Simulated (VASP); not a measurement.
# LaN3O6 in VASP: notebook, part 2 of 2

VASP 6.6.1. Earlier steps stand in the parts before.

## Step 3: Single point, r2SCAN

File POSCAR:

```
LaN3O6
1.0
    5.2769790000      3.0466650000      1.3563090000
   -5.2769790000      3.0466650000      1.3563090000
    0.0000000000     -6.0933290000      1.3563090000
La O N
1 6 3
Direct
    0.2723000000      0.2723000000      0.2723000000
    0.5591000000      0.1531200000      0.1530800000
    0.1530800000      0.5591000000      0.1531200000
    0.1531200000      0.1530800000      0.5591000000
    0.6049000000      0.8606700000      0.8606300000
    0.8606300000      0.6049000000      0.8606700000
    0.8606700000      0.8606300000      0.6049000000
    0.4255000000      0.8858400000      0.8858600000
    0.8858600000      0.4255000000      0.8858400000
    0.8858400000      0.8858600000      0.4255000000
```

File INCAR.step1:

```
SYSTEM = LaN3O6
PREC     = Accurate       ! precision mode
ENCUT    = 520            ! plane-wave cutoff, eV
ISMEAR   = -1             ! smearing method
SIGMA    = 0.1            ! smearing width, eV
LREAL    = .False.        ! projectors in reciprocal space
LASPH    = .True.         ! aspherical terms in the spheres
NELM     = 100            ! most SCF steps
NBANDS   = 42             ! bands
GGA      = PE             ! functional
ALGO     = Normal         ! electronic algorithm
EDIFF    = 1E-4           ! SCF threshold, eV
LWAVE    = .True.         ! write WAVECAR
LCHARG   = .False.        ! write CHGCAR
```

File INCAR.step2:

```
SYSTEM = LaN3O6
PREC     = Accurate       ! precision mode
ENCUT    = 520            ! plane-wave cutoff, eV
EDIFF    = 1E-7           ! SCF threshold, eV
ISMEAR   = -1             ! smearing method
SIGMA    = 0.1            ! smearing width, eV
LREAL    = .False.        ! projectors in reciprocal space
LASPH    = .True.         ! aspherical terms in the spheres
NELM     = 100            ! most SCF steps
ALGO     = Normal         ! electronic algorithm
ISIF     = 2              ! what is computed and relaxed
LWAVE    = .False.        ! write WAVECAR
LCHARG   = .True.         ! write CHGCAR
METAGGA  = R2SCAN         ! meta-GGA
LMIXTAU  = .True.       
LELF     = .True.         ! ELF
LVHAR    = .True.       
NBANDS   = 42             ! bands
ISTART   = 1
```

File KPOINTS:

```
Automatic mesh
0
Gamma
  5 5 5
  0 0 0
```

Potentials or basis: VASP PAW PBE potentials, release 64 (La, O, N).

Run with:

```sh
$ cat potpaw_PBE.64/La/POTCAR potpaw_PBE.64/O/POTCAR potpaw_PBE.64/N/POTCAR > POTCAR
$ cp INCAR.step1 INCAR
$ mpirun -np 1 vasp_std > vasp.out
$ cp INCAR.step2 INCAR
$ mpirun -np 1 vasp_std > vasp.out
```

OUTCAR:

```text
SYSTEM = LaN3O6
   PREC = Accurate
   ENCUT = 520
   EDIFF = 1E-7
   ISMEAR = -1
   LREAL = .False.
   LASPH = .True.
   NELM = 100
   ISIF = 2
   METAGGA = R2SCAN
   ISTART = 1

 ion  position               nearest neighbor table
   1  0.272  0.272  0.272-   4 2.47   2 2.47   3 2.47   7 2.55   5 2.55   6 2.55   6 2.57   5 2.57
                             7 2.57
   2  0.559  0.153  0.153-   8 1.22   1 2.47
   3  0.153  0.559  0.153-   9 1.22   1 2.47
   4  0.153  0.153  0.559-  10 1.22   1 2.47
   5  0.605  0.861  0.861-   8 1.26   1 2.55   1 2.57
   6  0.861  0.605  0.861-   9 1.26   1 2.55   1 2.57
   7  0.861  0.861  0.605-  10 1.26   1 2.55   1 2.57
   8  0.425  0.886  0.886-   2 1.22   5 1.26
   9  0.886  0.425  0.886-   3 1.22   6 1.26
  10  0.886  0.886  0.425-   4 1.22   7 1.26

  LATTYP: Found a trigonal (rhomboedric) cell.
 ALAT       =     6.2424540371
 COS(alpha) =    -0.4291894572

  Lattice vectors:

 A1 = (   5.2769790000,   3.0466650000,   1.3563090000)
 A2 = (  -5.2769790000,   3.0466650000,   1.3563090000)
 A3 = (   0.0000000000,  -6.0933290000,   1.3563090000)

Analysis of symmetry for initial positions (statically):
=====================================================================
 Subroutine PRICEL returns:
 Original cell was already a primitive cell.

 Routine SETGRP: Setting up the symmetry group for a
 trigonal (rhombohedral) supercell.

 Subroutine GETGRP returns: Found  3 space group operations
 (whereof  3 operations were pure point group operations)
 out of a pool of 12 trial point group operations.

The static configuration has the point symmetry C_3 .

Analysis of symmetry for dynamics (positions and initial velocities):
=====================================================================
 Subroutine PRICEL returns:
 Original cell was already a primitive cell.

 Routine SETGRP: Setting up the symmetry group for a
 trigonal (rhombohedral) supercell.

 Subroutine GETGRP returns: Found  3 space group operations
 (whereof  3 operations were pure point group operations)
 out of a pool of 12 trial point group operations.

The dynamic configuration has the point symmetry C_3 .

 Subroutine INISYM returns: Found  3 space group operations
 (whereof  3 operations are pure point group operations),
 and found     1 'primitive' translations

----------------------------------------------------------------------------------------

                                     Primitive cell

  volume of cell :     130.8338

  direct lattice vectors                    reciprocal lattice vectors
     5.276979000  3.046665000  1.356309000     0.094751182  0.054704631  0.245765025
    -5.276979000  3.046665000  1.356309000    -0.094751182  0.054704631  0.245765025
     0.000000000 -6.093329000  1.356309000     0.000000000 -0.109409262  0.245765065

  length of vectors
     6.242455374  6.242455374  6.242454037     0.269018272  0.269018272  0.269018315

  position of ions in fractional coordinates (direct lattice)
     0.272300000  0.272300000  0.272300000
[... 51 lines left out ...]
  0.000000  0.000000  0.000000      1.000000
  0.200000 -0.000000 -0.000000      6.000000
  0.400000  0.000000 -0.000000      6.000000
  0.200000  0.200000  0.000000      6.000000
  0.400000  0.200000 -0.000000      6.000000
 -0.400000  0.000000 -0.200000      6.000000
[... 15 lines left out ...]
  0.400000  0.400000  0.400000      2.000000
 -0.400000  0.400000  0.400000      6.000000
   k-points           NKPTS =     23   k-points in BZ     NKDIM =     23   number of bands    NBANDS=     42
   number of dos      NEDOS =    301   number of ions     NIONS =     10
   total plane-waves  NPLWV = 110592
   dimension x,y,z NGX =    48 NGY =   48 NGZ =   48
   dimension x,y,z NGXF=    96 NGYF=   96 NGZF=   96
   ions per type =               1   6   3
   NGX,Y,Z   is equivalent  to a cutoff of  12.78, 12.78, 12.78 a.u.
   NGXF,Y,Z  is equivalent  to a cutoff of  25.57, 25.57, 25.57 a.u.
 SYSTEM =  LaN3O6
   PREC   = accura    normal or accurate (medium, high low for compatibility)
   ISTART =      1    job   : 0-new  1-cont  2-samecut
   ICHARG =      0    charge: 1-file 2-atom 10-const
   ISPIN  =      1    spin polarized calculation?
   LNONCOLLINEAR =      F non collinear calculations
   LSORBIT =      F    spin-orbit coupling
   LASPH  =      T    aspherical Exc in radial PAW
   ENCUT  =  520.0 eV  38.22 Ry    6.18 a.u.  11.61 11.61 11.61*2*pi/ulx,y,z
   NELM   =    100;   NELMIN=  2; NELMDL=  0     # of ELM steps
   EDIFF  = 0.1E-06   stopping-criterion for ELM
   LREAL  =      F    real-space projection
   EDIFFG = 0.1E-05   stopping-criterion for IOM
   NSW    =      0    number of steps for IOM
   IBRION =     -1    ionic relax: 0-MD 1-quasi-New 2-CG
   NFREE  =      0    steps in history (QN), initial steepest desc. (CG)
   ISIF   =      2    stress and relaxation
   ISYM   =      2    0-nonsym 1-usesym 2-fastsym
   POTIM  = 0.5000    time-step for ionic-motion
   TEBEG  =    0.0;   TEEND  =   0.0 temperature during run
   PSTRESS=    0.0 pullay stress
   NELECT =      62.0000    total number of electrons
   NUPDOWN=      -1.0000    fix difference up-down
   EMIN   =  10.00;   EMAX   =-10.00  energy-range for DOS
   EFERMI =   0.00;   METHOD = LEGACY
   ISMEAR =    -1;   SIGMA  =   0.10  broadening in eV -4-tet -1-fermi 0-gaus
   EFERMI_NEDOS =   21; number of points for ismear=-14 and -15
   IALGO  =     38    algorithm
   IMIX   =      4    mixing-type and parameters
     AMIX     =   0.40;   BMIX     =  1.00
     AMIX_MAG =   1.60;   BMIX_MAG =  1.00
  volume/ion in A,a.u.               =      13.08        88.29
  Fermi-wavevector in a.u.,A,eV,Ry     =   1.276337  2.411928 22.164389  1.629037
  Thomas-Fermi vector in A             =   2.408999
   LORBIT       =      0    0 simple, 1 ext, 2 COOP (PROOUT), +10 PAW based schemes
   METAGGA = R2SCAN    functional components
   LHFCALC =     F    Hartree Fock is set to
   AEXX    =    0.0000 exact exchange contribution
   IVDW    =     0    specifies the selected vdW correction
   LEPSILON=     F    determine dielectric tensor
   LRPA    =     F    only Hartree local field effects (RPA)
 non-spin polarized calculation
  energy-cutoff  :      520.00
  volume of cell :      130.83
 maximum number of plane-waves:      3540
   NGX = 23   NGY = 23   NGZ = 23

 number of electron      62.0000008 magnetization

 Free energy of the ion-electron system (eV)
  ---------------------------------------------------
  ext. energy  EPLUGINS =         0.00000000
  ---------------------------------------------------
  free energy    TOTEN  =      -102.37931870 eV

  energy without entropy =     -102.37927130  energy(sigma->0) =     -102.37929500

 E-fermi :   3.5202     XC(G=0):  -9.9430

 val. band max:        2.4261454885   @ k =   0.4000   0.0000  -0.0000
 cond. band min:       4.5859623968   @ k =  -0.4000   0.4000   0.4000
 fundamental gap:      2.1598169083
 Fermi energy:         3.5201638290

 k-point     1 :       0.0000    0.0000    0.0000
  band No.  band energies     occupation
      1     -30.1986      2.00000
      2     -24.2931      2.00000
      3     -24.1572      2.00000
      4     -24.1572      2.00000
      5     -20.2405      2.00000
      6     -20.2405      2.00000
[... 1024 lines left out ...]
     41       6.5220      0.00000
     42       8.7828      0.00000

------------------------ aborting loop because EDIFF is reached ----------------------------------------

  FORCE on cell =-STRESS in cart. coord.  units (eV):
  Direction    XX          YY          ZZ          XY          YZ          ZX
  --------------------------------------------------------------------------------------
  -------------------------------------------------------------------------------------
  Total        2.0067777      2.0067769     11.9735194     -0.0000009      0.0000029     -0.0000000
  in kB       24.5747966     24.5747873    146.6265069     -0.0000105      0.0000360     -0.0000000
  external PRESSURE =      65.2586969 kB  Pullay stress =       0.0000000 kB

 VOLUME and BASIS-vectors are now :
 -----------------------------------------------------------------------------
  energy-cutoff  :      520.00
  volume of cell :      130.83
      direct lattice vectors                 reciprocal lattice vectors
     5.276979000  3.046665000  1.356309000     0.094751182  0.054704631  0.245765025
    -5.276979000  3.046665000  1.356309000    -0.094751182  0.054704631  0.245765025
     0.000000000 -6.093329000  1.356309000     0.000000000 -0.109409262  0.245765065

 POSITION                                       TOTAL-FORCE (eV/Angst)
 -----------------------------------------------------------------------------------
      0.00000      0.00000      1.10797        -0.000000      0.000000      0.072203
      2.14235      1.23713      1.17361         0.682252      0.395071      2.531991
     -2.14256      1.23676      1.17361        -0.683267      0.393313      2.531991
      0.00021     -2.47389      1.17361         0.001015     -0.788382      2.531991
     -1.34969     -0.77900      3.15505         0.511227      0.295801      2.156030
      1.34948     -0.77937      3.15505        -0.511784      0.294836      2.156030
      0.00021      1.55837      3.15505         0.000557     -0.590635      2.156030
     -2.42920     -1.40262      2.98008        -0.964747     -0.559785     -4.712089
      2.42931     -1.40244      2.98008         0.967161     -0.555605     -4.712089
     -0.00011      2.80506      2.98008        -0.002414      1.115386     -4.712089
 -----------------------------------------------------------------------------------
    total drift:                                0.000000     -0.000025     -0.000118

  FREE ENERGIE OF THE ION-ELECTRON SYSTEM (eV)
  ---------------------------------------------------
  free  energy   TOTEN  =      -102.3793186981 eV

  energy  without entropy=     -102.3792713039  energy(sigma->0) =     -102.37929500
```

Run time: 16 min. Hardware: 1 thread of Intel Xeon Platinum 8259CL at 2.50GHz (Skylake/Cascade Lake), shared host; peak memory 0.43 GiB.

What came out:

| Quantity | Value |
| --- | --- |
| Free energy | -102.3793 eV |
| Pressure | 6.5 GPa |
| Largest force | 4.842 eV/Å |
| Band gap on the k mesh | 2.16 eV (least direct gap 2.24 eV) |

Forces in eV/Å, atoms in the order of the input:
```
La   0.000  0.000  0.072
O    0.682  0.395  2.532
O   -0.683  0.393  2.532
O    0.001 -0.788  2.532
O    0.511  0.296  2.156
O   -0.512  0.295  2.156
O    0.001 -0.591  2.156
N   -0.965 -0.560 -4.712
N    0.967 -0.556 -4.712
N   -0.002  1.115 -4.712
```

Caveat: the standard files for N, O and F lose accuracy on very short bonds; the stress differs along the axes, from 2 to 15 GPa; the PAW data sets were made with another functional, which shifts forces and pressure a little; spin-orbit coupling is left out, which moves the levels of the heavy elements. A k mesh can miss the band edges.
